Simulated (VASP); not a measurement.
# A VASP 6.6.1 single-point calculation on CuCl

INCAR

```
TIME = 0.5
NELM = 52
NSW = 0
GGA = PE
LWAVE = .FALSE.
ENCUT = 520
IBRION = -1
LASPH = .TRUE.
LCHARG = .FALSE.
PREC = Accurate
ISMEAR = -1
ISIF = 2
ALGO = Damped
NBANDS = 16
LREAL = .FALSE.
SIGMA = 0.02
EDIFF = 1E-7
```

KPOINTS

```
KPOINTS created by Atomic Simulation Environment
0
Gamma
8 8 8
0 0 0
```

POSCAR

```
Cu Cl
 1.0000000000000000
     1.8942213142862894    1.0936291857079157    3.2432729896999999
    -1.8942213142862894    1.0936291857079157    3.2432729896999999
     0.0000000000000000   -2.1872583714158318    3.2432729896999999
 Cu  Cl
   1   1
Cartesian
 -0.0000000000000000 -0.0000000000000009  9.6986160704365734
  0.0000000000000000 -0.0000000000000002  2.2982507184637235
```

The recommended PBE PAW datasets give the neutral cell 18 valence electrons.

Command

```
mpirun -np 1 vasp_std
```

OSZICAR

```
N       E                     dE             d eps       ncg     rms           ort
DAV:   1     0.188517442194E+03    0.18852E+03   -0.82839E+03  1040   0.160E+03
DAV:   2     0.451797749706E+02   -0.14334E+03   -0.13093E+03  1040   0.334E+02
DAV:   3     0.329539678760E+01   -0.41884E+02   -0.39253E+02  1040   0.175E+02
DAV:   4    -0.491848169669E+01   -0.82139E+01   -0.79978E+01  1040   0.902E+01
DAV:   5    -0.637717162916E+01   -0.14587E+01   -0.14440E+01  1040   0.332E+01
SDA:   6    -0.574250215600E+01    0.63467E+00   -0.25069E+01  1040   0.501E+01   0.000E+00
DMP:   7    -0.433433686325E+01    0.14082E+01   -0.94236E+01  1040   0.222E+02  -0.993E+01
DMP:   8    -0.183599107434E+01    0.24983E+01   -0.30833E+02  1040   0.720E+02  -0.310E+02
DMP:   9     0.140551592230E+02    0.15891E+02   -0.52128E+02  1040   0.139E+03  -0.104E+03
DMP:  10     0.851559555703E+01   -0.55396E+01   -0.94378E+02  1040   0.255E+03  -0.200E+03
...
DMP:  35    -0.633677659097E+01   -0.78173E-05   -0.49691E-05  1040   0.602E-05   0.118E-04
DMP:  36    -0.633678065011E+01   -0.40591E-05   -0.37285E-05  1040   0.537E-05   0.625E-05
DMP:  37    -0.633678321846E+01   -0.25684E-05   -0.23445E-05  1040   0.376E-05   0.280E-05
DMP:  38    -0.633678476053E+01   -0.15421E-05   -0.12755E-05  1040   0.206E-05   0.147E-05
DMP:  39    -0.633678562670E+01   -0.86618E-06   -0.64170E-06  1040   0.983E-06   0.901E-06
DMP:  40    -0.633678608538E+01   -0.45867E-06   -0.31940E-06  1040   0.456E-06   0.550E-06
DMP:  41    -0.633678632450E+01   -0.23912E-06   -0.16172E-06  1040   0.218E-06   0.315E-06
DMP:  42    -0.633678644699E+01   -0.12249E-06   -0.83508E-07  1040   0.112E-06   0.166E-06
DMP:  43    -0.633678650918E+01   -0.62186E-07   -0.43994E-07  1040   0.614E-07   0.797E-07
   1 F= -.63367865E+01 E0= -.63367865E+01  d E =-.816024E-08
```

Standard output (part)

```
POSCAR found type information on POSCAR CuCl
 POSCAR found :  2 types and       2 ions
 LDA part: xc-table for (Slater+PW92), standard interpolation
 POSCAR, INCAR and KPOINTS ok, starting setup
 WAVECAR not read
 entering main loop
 final diagonalization occupied
```

From OUTCAR

```
k-points           NKPTS =     65   k-points in BZ     NKDIM =     65   number of bands    NBANDS=     16

   NELECT =      18.0000    total number of electrons

   dimension x,y,z NGX =    30 NGY =   30 NGZ =   30
   dimension x,y,z NGXF=    60 NGYF=   60 NGZF=   60

  energy-cutoff  :      520.00
  volume of cell :       40.31
      direct lattice vectors                 reciprocal lattice vectors
     1.894221314  1.093629186  3.243272990     0.263960708  0.152397786  0.102776835
    -1.894221314  1.093629186  3.243272990    -0.263960708  0.152397786  0.102776835
     0.000000000 -2.187258371  3.243272990     0.000000000 -0.304795572  0.102776835

 k-points in reciprocal lattice and weights: KPOINTS created by Atomic Simulation Env
   0.00000000  0.00000000  0.00000000       0.002
   0.12500000 -0.00000000  0.00000000       0.012
   0.25000000 -0.00000000  0.00000000       0.012
   0.37500000 -0.00000000  0.00000000       0.012
   0.50000000 -0.00000000  0.00000000       0.006
   0.12500000  0.12500000  0.00000000       0.012
   0.25000000  0.12500000  0.00000000       0.023
   0.37500000  0.12500000  0.00000000       0.023
   ...

 E-fermi :   3.9753

 k-point     1 :       0.0000    0.0000    0.0000
  band No.  band energies     occupation
      1     -13.2163      2.00000
      2      -1.3227      2.00000
      3      -1.0143      2.00000
      4      -1.0143      2.00000
      5       2.2932      2.00000
      6       2.2932      2.00000
      7       3.6725      2.00000
      8       3.6725      2.00000
      9       3.7178      1.99999
     10       4.2256      0.00001
     11      10.1082      0.00000
     12      10.7185      0.00000
     13      10.7185      0.00000
     14      15.4088      0.00000
     15      15.4088      0.00000
     16      16.2756      0.00000

 k-point     2 :       0.1250   -0.0000    0.0000
  band No.  band energies     occupation
      1     -13.1555      2.00000
      2      -1.4115      2.00000
      3      -1.2251      2.00000
      4      -1.0242      2.00000
      5       2.2808      2.00000
      6       2.2902      2.00000
      7       3.3446      2.00000
      8       3.6260      2.00000
      9       3.6399      2.00000
     10       4.8614      0.00000
     11      10.1689      0.00000
     12      10.4759      0.00000
     13      10.8685      0.00000
     14      14.7721      0.00000
     15      14.9236      0.00000
     16      16.7716      0.00000

 k-point     3 :       0.2500   -0.0000    0.0000
  band No.  band energies     occupation
      1     -13.0031      2.00000
      2      -1.9995      2.00000
      3      -1.2557      2.00000
      4      -1.0514      2.00000
      5       2.2703      2.00000
      6       2.3072      2.00000
      7       2.9184      2.00000
      8       3.4474      2.00000
      9       3.5020      2.00000
     10       5.8417      0.00000
     11       9.7932      0.00000
     12      10.8388      0.00000
     13      11.0129      0.00000
     14      14.3870      0.00000
     15      14.8502      0.00000
     16      15.8717      0.00000

 ...

  Total       -0.0077987     -0.0077987     -0.3649770      0.0000000      0.0000000      0.0000000
  in kB       -0.3099541     -0.3099541    -14.5057598      0.0000000      0.0000000      0.0000000
  external PRESSURE =      -5.0418893 kB  Pullay stress =       0.0000000 kB

 POSITION                                       TOTAL-FORCE (eV/Angst)
 -----------------------------------------------------------------------------------
      0.00000     -0.00000      9.69862         0.000000     -0.000000      0.000212
      0.00000     -0.00000      2.29825         0.000000      0.000000     -0.000212
 -----------------------------------------------------------------------------------
    total drift:                                0.000000     -0.000000      0.000177

  FREE ENERGIE OF THE ION-ELECTRON SYSTEM (eV)
  ---------------------------------------------------
  free  energy   TOTEN  =        -6.3367865092 eV

  energy  without entropy=       -6.3367865010  energy(sigma->0) =       -6.33678651
```

It converged. Results: gap between bands v and c on the k mesh 0.51 eV; least direct gap on the k mesh 0.51 eV; pressure -0.5 GPa. Band v is the last that the valence electrons fill when counted band by band, and c is the next.

On sound settings PBE gives a gap of 0.51 eV on its mesh and a pressure of -0.5 GPa for the intended cell.

The run took about 74 s on one core of a shared host (Intel Xeon Platinum 8488C) and held 0.22 GiB at most.
